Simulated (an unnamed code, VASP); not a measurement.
# MoSe2: VASP beside the unnamed code, part 2 of 2

Wanted: the spread between two codes on one cell, functional and k mesh. The cell is taken from a series of runs on this material, whose earlier steps may have relaxed, scaled, displaced or heated it; both programs get it as it stands.

VASP 6.6.1 and the unnamed code.

So far: Starting point; VASP: zone-centre phonons, PBE with D3(BJ).

### 3. The unnamed code: zone-centre phonons, PBE with D3(BJ)

Level of this step: the unnamed code beside VASP: Kohn-Sham DFT, plane waves, PBE with D3(BJ) (unnamed code).

The unnamed code runs on its PAW soft_1 files.

The same cell, functional and mesh now go to the unnamed code, which takes its cutoff from its data sets.

Input file input.yaml:

```yaml
crystal:
  lattice:
    - [3.2679694566, 0.0, 0.0]
    - [-1.6339847283, 2.8301445682, 0.0]
    - [0.0, 0.0, 12.6084848862]
  atoms:
    - { symbol: Mo, position: [0.3333333333, 0.6666666667, 0.25] }
    - { symbol: Mo, position: [0.6666666667, 0.3333333333, 0.75] }
    - { symbol: Se, position: [0.3333333333, 0.6666666667, 0.6171648117] }
    - { symbol: Se, position: [0.6666666667, 0.3333333333, 0.1171648117] }
    - { symbol: Se, position: [0.3333333333, 0.6666666667, 0.8828351883] }
    - { symbol: Se, position: [0.6666666667, 0.3333333333, 0.3828351883] }
kpoints:
  mp_grid: { grid: [9, 9, 2] }
hamiltonian:
  xc: pbe
  dispersion: d3bj
  pseudopotentials: { kind: paw, paw: { folder: soft_1 } }
scf:
  occupations: { method: fixed }
output:
  eigenvalues: true
phonons:
  method: dfpt
```

The run is started by

```bash
$ dft run input.yaml --threads 8 --pin off --max-ram 15360MiB --backend cpu --events-out ev --progress --plain --runs-dir out
```

Numbers of over 12 decimals in the logs are rounded to 6 here.

The program printed:

```text
Engine: dft, x86_64-unknown-linux-gnu
Pseudopotentials: kind: paw
Pseudopotential: Mo, paw, valence charge 14, recommended cutoff 420 eV (normal), soft_1/Mo.paw
Pseudopotential: Se, paw, valence charge 16, recommended cutoff 420 eV (normal), soft_1/Se.paw
Functional definition: PBE
  parameter kappa = 0.804
  parameter beta = 0.066725
  exchange = pbe_x(kappa = kappa, mu = beta*pi^2/3)
  correlation = pbe_c(beta = beta)
Crystal: 6 atoms, lattice volume = 116.614 Å³
Basis set: ecut = 420 eV, 2347 PW (Γ), exchange–correlation on 48×48×180 points (8 copies of the dense FFT grid, shifted against one another)
Bands: 56, of which v1, the nominal top of the filled ones, is band 46 counted from 1 (45 counted from 0)
Symmetry: 24 space group operations
k-points: 50 of 162 (irreducible under 2 space group operations, time reversal used)
Non-local potential: Mo, projectors of the file, l = 0: 3, l = 1: 2, l = 2: 2, l = 3: 1
Non-local potential: Se, projectors of the file, l = 0: 2, l = 1: 2, l = 2: 3, l = 3: 1
PAW form: soft (Blöchl's): semilocal exchange-correlation on the pseudo side does not see the compensation charge
PAW one-centre angular grid: Mo, 590 points (default); XC on 64 Gauss nodes
PAW one-centre angular grid: Se, 590 points (default); XC on 64 Gauss nodes
Initial density: superposition of atomic densities (chi_scale 0.1, normalization cell, long waves kept (reshape's long-wave potential 0.08 eV rms))
Initial wavefunctions: pseudopotential atomic-orbital guess
Functional: x = pbe(κ = 0.804, μ = 0.219515), c = pbe(β = 0.066725)
SCF iter   1: F=—  HF=-31796.702929 eV  |F-HF|=—  |Δ(HF+E_count)|=         —  Δρ=4.27e-2  dr2=5.82e0  ethr=3.10e-3  ⟨swp⟩=4.7  Hψ=8553  notcnv=0  defer=278
preconditioner: auto → Resta (q_TF=auto, 2.623 Å⁻¹)  ε∞=6.5  [insulator: Δε(μ)=0.698 eV  Ē_g=8.771 eV  n_scr=40 (ndim 8)  ℏωp=20.6 eV  f_vac=0.009  ε∞_Penn≈6.5]
SCF iter   2: F=—  HF=-31795.698655 eV  |F-HF|=—  |Δ(HF+E_count)|=    1.00e0  Δρ=2.72e-2  dr2=1.47e0  ethr=3.10e-3  ⟨swp⟩=2.0  Hψ=3760  notcnv=0  defer=236
SCF iter   3: F=—  HF=-31795.377421 eV  |F-HF|=—  |Δ(HF+E_count)|=   3.21e-1  Δρ=1.49e-2  dr2=7.98e-1  ethr=1.60e-3  ⟨swp⟩=2.3  Hψ=4226  notcnv=0  defer=193
SCF iter   4: F=—  HF=-31795.278233 eV  |F-HF|=—  |Δ(HF+E_count)|=   9.92e-2  Δρ=3.73e-3  dr2=1.87e-2  ethr=8.68e-4  ⟨swp⟩=2.0  Hψ=3330  notcnv=0  defer=354
SCF iter   5: F=—  HF=-31795.279664 eV  |F-HF|=—  |Δ(HF+E_count)|=   1.43e-3  Δρ=8.80e-4  dr2=2.66e-3  ethr=2.03e-5  ⟨swp⟩=2.2  Hψ=4930  notcnv=0  defer=398
SCF iter   6: F=—  HF=-31795.280024 eV  |F-HF|=—  |Δ(HF+E_count)|=   3.60e-4  Δρ=4.12e-4  dr2=2.42e-4  ethr=2.89e-6  ⟨swp⟩=2.0  Hψ=4995  notcnv=0  defer=398
SCF iter   7: F=—  HF=-31795.280106 eV  |F-HF|=—  |Δ(HF+E_count)|=   8.26e-5  Δρ=1.52e-4  dr2=6.37e-5  ethr=2.63e-7  ⟨swp⟩=2.0  Hψ=4945  notcnv=0  defer=322
SCF iter   8: F=—  HF=-31795.280131 eV  |F-HF|=—  |Δ(HF+E_count)|=   2.49e-5  Δρ=5.42e-5  dr2=2.43e-6  ethr=6.93e-8  ⟨swp⟩=2.0  Hψ=3451  notcnv=0  defer=99
SCF iter   9: F=—  HF=-31795.280136 eV  |F-HF|=—  |Δ(HF+E_count)|=   5.06e-6  Δρ=1.21e-5  dr2=1.35e-7  ethr=2.64e-9  ⟨swp⟩=2.1  Hψ=3603  notcnv=0  defer=99
SCF iter  10: F=—  HF=-31795.280136 eV  |F-HF|=—  |Δ(HF+E_count)|=   1.79e-7  Δρ=3.94e-6  dr2=1.19e-8  ethr=1.47e-10  ⟨swp⟩=2.0  Hψ=3645  notcnv=0  defer=99
SCF iter  11: F=—  HF=-31795.280136 eV  |F-HF|=—  |Δ(HF+E_count)|=   1.16e-8  Δρ=9.90e-7  dr2=7.04e-10  ethr=1.30e-11  ⟨swp⟩=2.0  Hψ=4899  notcnv=0  defer=99
SCF iter  12: F=—  HF=-31795.280136 eV  |F-HF|=—  |Δ(HF+E_count)|=  2.95e-10  Δρ=2.72e-7  dr2=1.92e-10  ethr=1.00e-12  ⟨swp⟩=13.3  Hψ=16415  notcnv=0
SCF iter  13: F=-31795.280136 eV  HF=-31795.280136 eV  |F-HF|=6.18e-11  |Δ(HF+E_count)|=  7.28e-12  Δρ=1.64e-7  dr2=7.80e-11  ethr=1.00e-12  ⟨swp⟩=6.0  Hψ=12514  notcnv=0
SCF 1 converged in 13 iterations: F = -31795.280136 eV  dr2 = 7.80e-11
  greatest PAW one-centre occupation: 1.000 electrons in one spin orbital (limit 2), on the Se atom at site 5 (counted from 0), in its partial waves of l = 2
DFPT response loops at Γ: preconditioner auto → Resta (q_TF=auto, 2.623 Å⁻¹)  ε∞=8.6 (no band partly filled); β = 1.00, the filter's whole step (`scf.mixing.beta` (0.50) is not read by the response loops at its default; to damp them type it under 1.00, their step now; it binds the ground state too); Broyden in place of MSR1
SCF converged after 13 iterations
Free energy (F): -31795.280136 eV
Harris-Foulkes:  -31795.280136 eV  (|F-HF|=6.18e-11)
Internal energy: -31795.280136 eV  (E = F + TS)
E sigma→0 (E₀):  -31795.280136 eV
Fermi energy:    12.802347 eV
--- Per-component energies (eV) ---
  E_band       = -1600.950360
  E_kinetic    = 1291.710060
  E_local      = -12136.157199  (includes V_loc(G=0)·N_el)
  E_nonlocal   = -1119.765193
  E_hartree    = 6119.697929
  E_xc         = -695.756235
  E_vxc        = -804.977560  (∫ρ·V_xc dr)
  E_paw        = -14943.707964  (= ΣΔE_a)
  E_vpaw       = -1071.154602  (= ΣTr[D̂ρ^β])
  E_aug_tail   = -0.001430  (compensation charges beyond the density's cutoff)
  E_ewald      = -10308.379067
  E_disp       = -2.921037  (pairwise vdW)
  E_smearing   = -0.000000  (= −TS)
  E_closure    = -0.000000  (closes the sum)
  Σ components = -31795.280136   (vs F -31795.280136, Δ=0.00e0)
--- Band table (eV; the first three rows and the last of 50) ---
  k-point 0: bands = [... 42 lower, 11.3078, 11.5483, 12.1778, 12.8023, 15.2509, 15.2509, 15.3513, 15.3513, ... 6 higher]
  k-point 1: bands = [... 42 lower, 11.2726, 11.2726, 12.6495, 12.6495, 15.2669, 15.2669, 15.2669, 15.2669, ... 6 higher]
  k-point 2: bands = [... 42 lower, 11.2601, 11.5939, 12.2561, 12.4683, 14.8723, 14.9198, 15.0296, 15.0964, ... 6 higher]
  k-point 49: bands = [... 42 lower, 10.8513, 10.8513, 11.8041, 11.8041, 14.0286, 14.0286, 14.7286, 14.7286, ... 6 higher]
--- Phonons (Γ-DFPT): 4 representative perturbations + reference, on 50 of 162 k-points (Σ response iterations 14) ---
  k mesh reduced under 2 symmetry operations, with k and −k counted as one. Each operation leaves every solved perturbation unchanged. A smaller set is not used because it would not reduce the number of displacements times k-points to solve
  ASR residual: 1.969e-4 → 0.000e0 eV/Å²; symmetrization residual: 5.494e-5 eV/Å²
  pairwise dispersion correction: d3bj (s6 = 1.0, s8 = 0.7875, a1 = 0.4289, a2_bohr = 4.4407), with the weights of each atom's references fixed at the reference crystal's, and the forces and stress that the weights' published response gives there kept as a pressure on the atom's counted neighbours (hamiltonian.dispersion)
  ASR residual per site (eV/Å²): 1.97e-4 1.97e-4 9.54e-5 9.54e-5 9.54e-5 9.54e-5
  Γ frequencies (cm⁻¹): 0.00 0.00 0.00 32.72 32.72 56.86 165.97 165.97 168.60 168.60 238.76 246.37 283.45 283.45 283.71 283.71 347.48 351.72
  non-analytic LO–TO correction: not included (Born effective charges unavailable; polar crystals: no LO–TO splitting at Γ)
```

Elapsed: 19 s, on 8 threads of Intel Xeon at 2.60GHz (Ice Lake), shared host; peak memory 1.5 GiB.

### 4. Differences

Known differences besides the potentials themselves: fixed occupations in the unnamed code, narrow Gaussian smearing in VASP; the data sets hold 92 valence electrons in the unnamed code (on its PAW soft_1 files) and 52 in VASP; the cutoff is 420 eV in the unnamed code and 500 eV in VASP; the unnamed code takes the dispersion share of the force constants at frozen C6 weights, VASP differentiates the full forces; VASP uses finite displacements, the unnamed code perturbation theory. Total energies have different zeros and are not compared.

Both answers:

```
                    quantity  unnamed  VASP  difference
  optical mode 1 to 2 (cm⁻¹)    32.7   32.8        -0.1
       optical mode 3 (cm⁻¹)    56.9   56.9     -0.09 %
  optical mode 4 to 5 (cm⁻¹)   166.0  166.2     -0.14 %
  optical mode 6 to 7 (cm⁻¹)   168.6  168.8     -0.14 %
       optical mode 8 (cm⁻¹)   238.8  239.6     -0.33 %
       optical mode 9 (cm⁻¹)   246.4  247.2     -0.33 %
optical mode 10 to 11 (cm⁻¹)   283.4  283.8     -0.13 %
optical mode 12 to 13 (cm⁻¹)   283.7  284.1     -0.13 %
      optical mode 14 (cm⁻¹)   347.5  348.6     -0.31 %
      optical mode 15 (cm⁻¹)   351.7  352.9     -0.32 %
```

Modes are paired by rising frequency, not by their patterns, so a pair may set unlike modes beside each other; they are those without the splitting of longitudinal modes.

### 5. What came out

| Quantity | Value |
| --- | --- |
| r.m.s. difference of the optical zone-centre modes, each program's sorted by frequency (zone-centre phonons, PBE with D3(BJ)) | 0.55 cm⁻¹ |

In words: The r.m.s. difference of the optical zone-centre modes, each program's sorted by frequency is 0.55 cm⁻¹ (zone-centre phonons, PBE with D3(BJ)). The data sets hold unlike numbers of valence electrons (92 in the unnamed code and 52 in VASP), so part of the differences may come from the potentials. How closely two codes agree says nothing of how well the functional describes the real material.

[Lines on the potential files, build, host, timing and source positions are cut from VASP's logs without a mark.]

[Logs are printed without paths, hosts, clocks, repeated set-up lines and the standing remarks that a program may print on its own settings, such as how far it seeks lower states.]

[Hosts, paths, dates, database ids (printed as entryN), source tags and the programs' standing remarks are cut or masked in the printed files.]

[VASP runs that did not converge can be left out without a line of their own.]
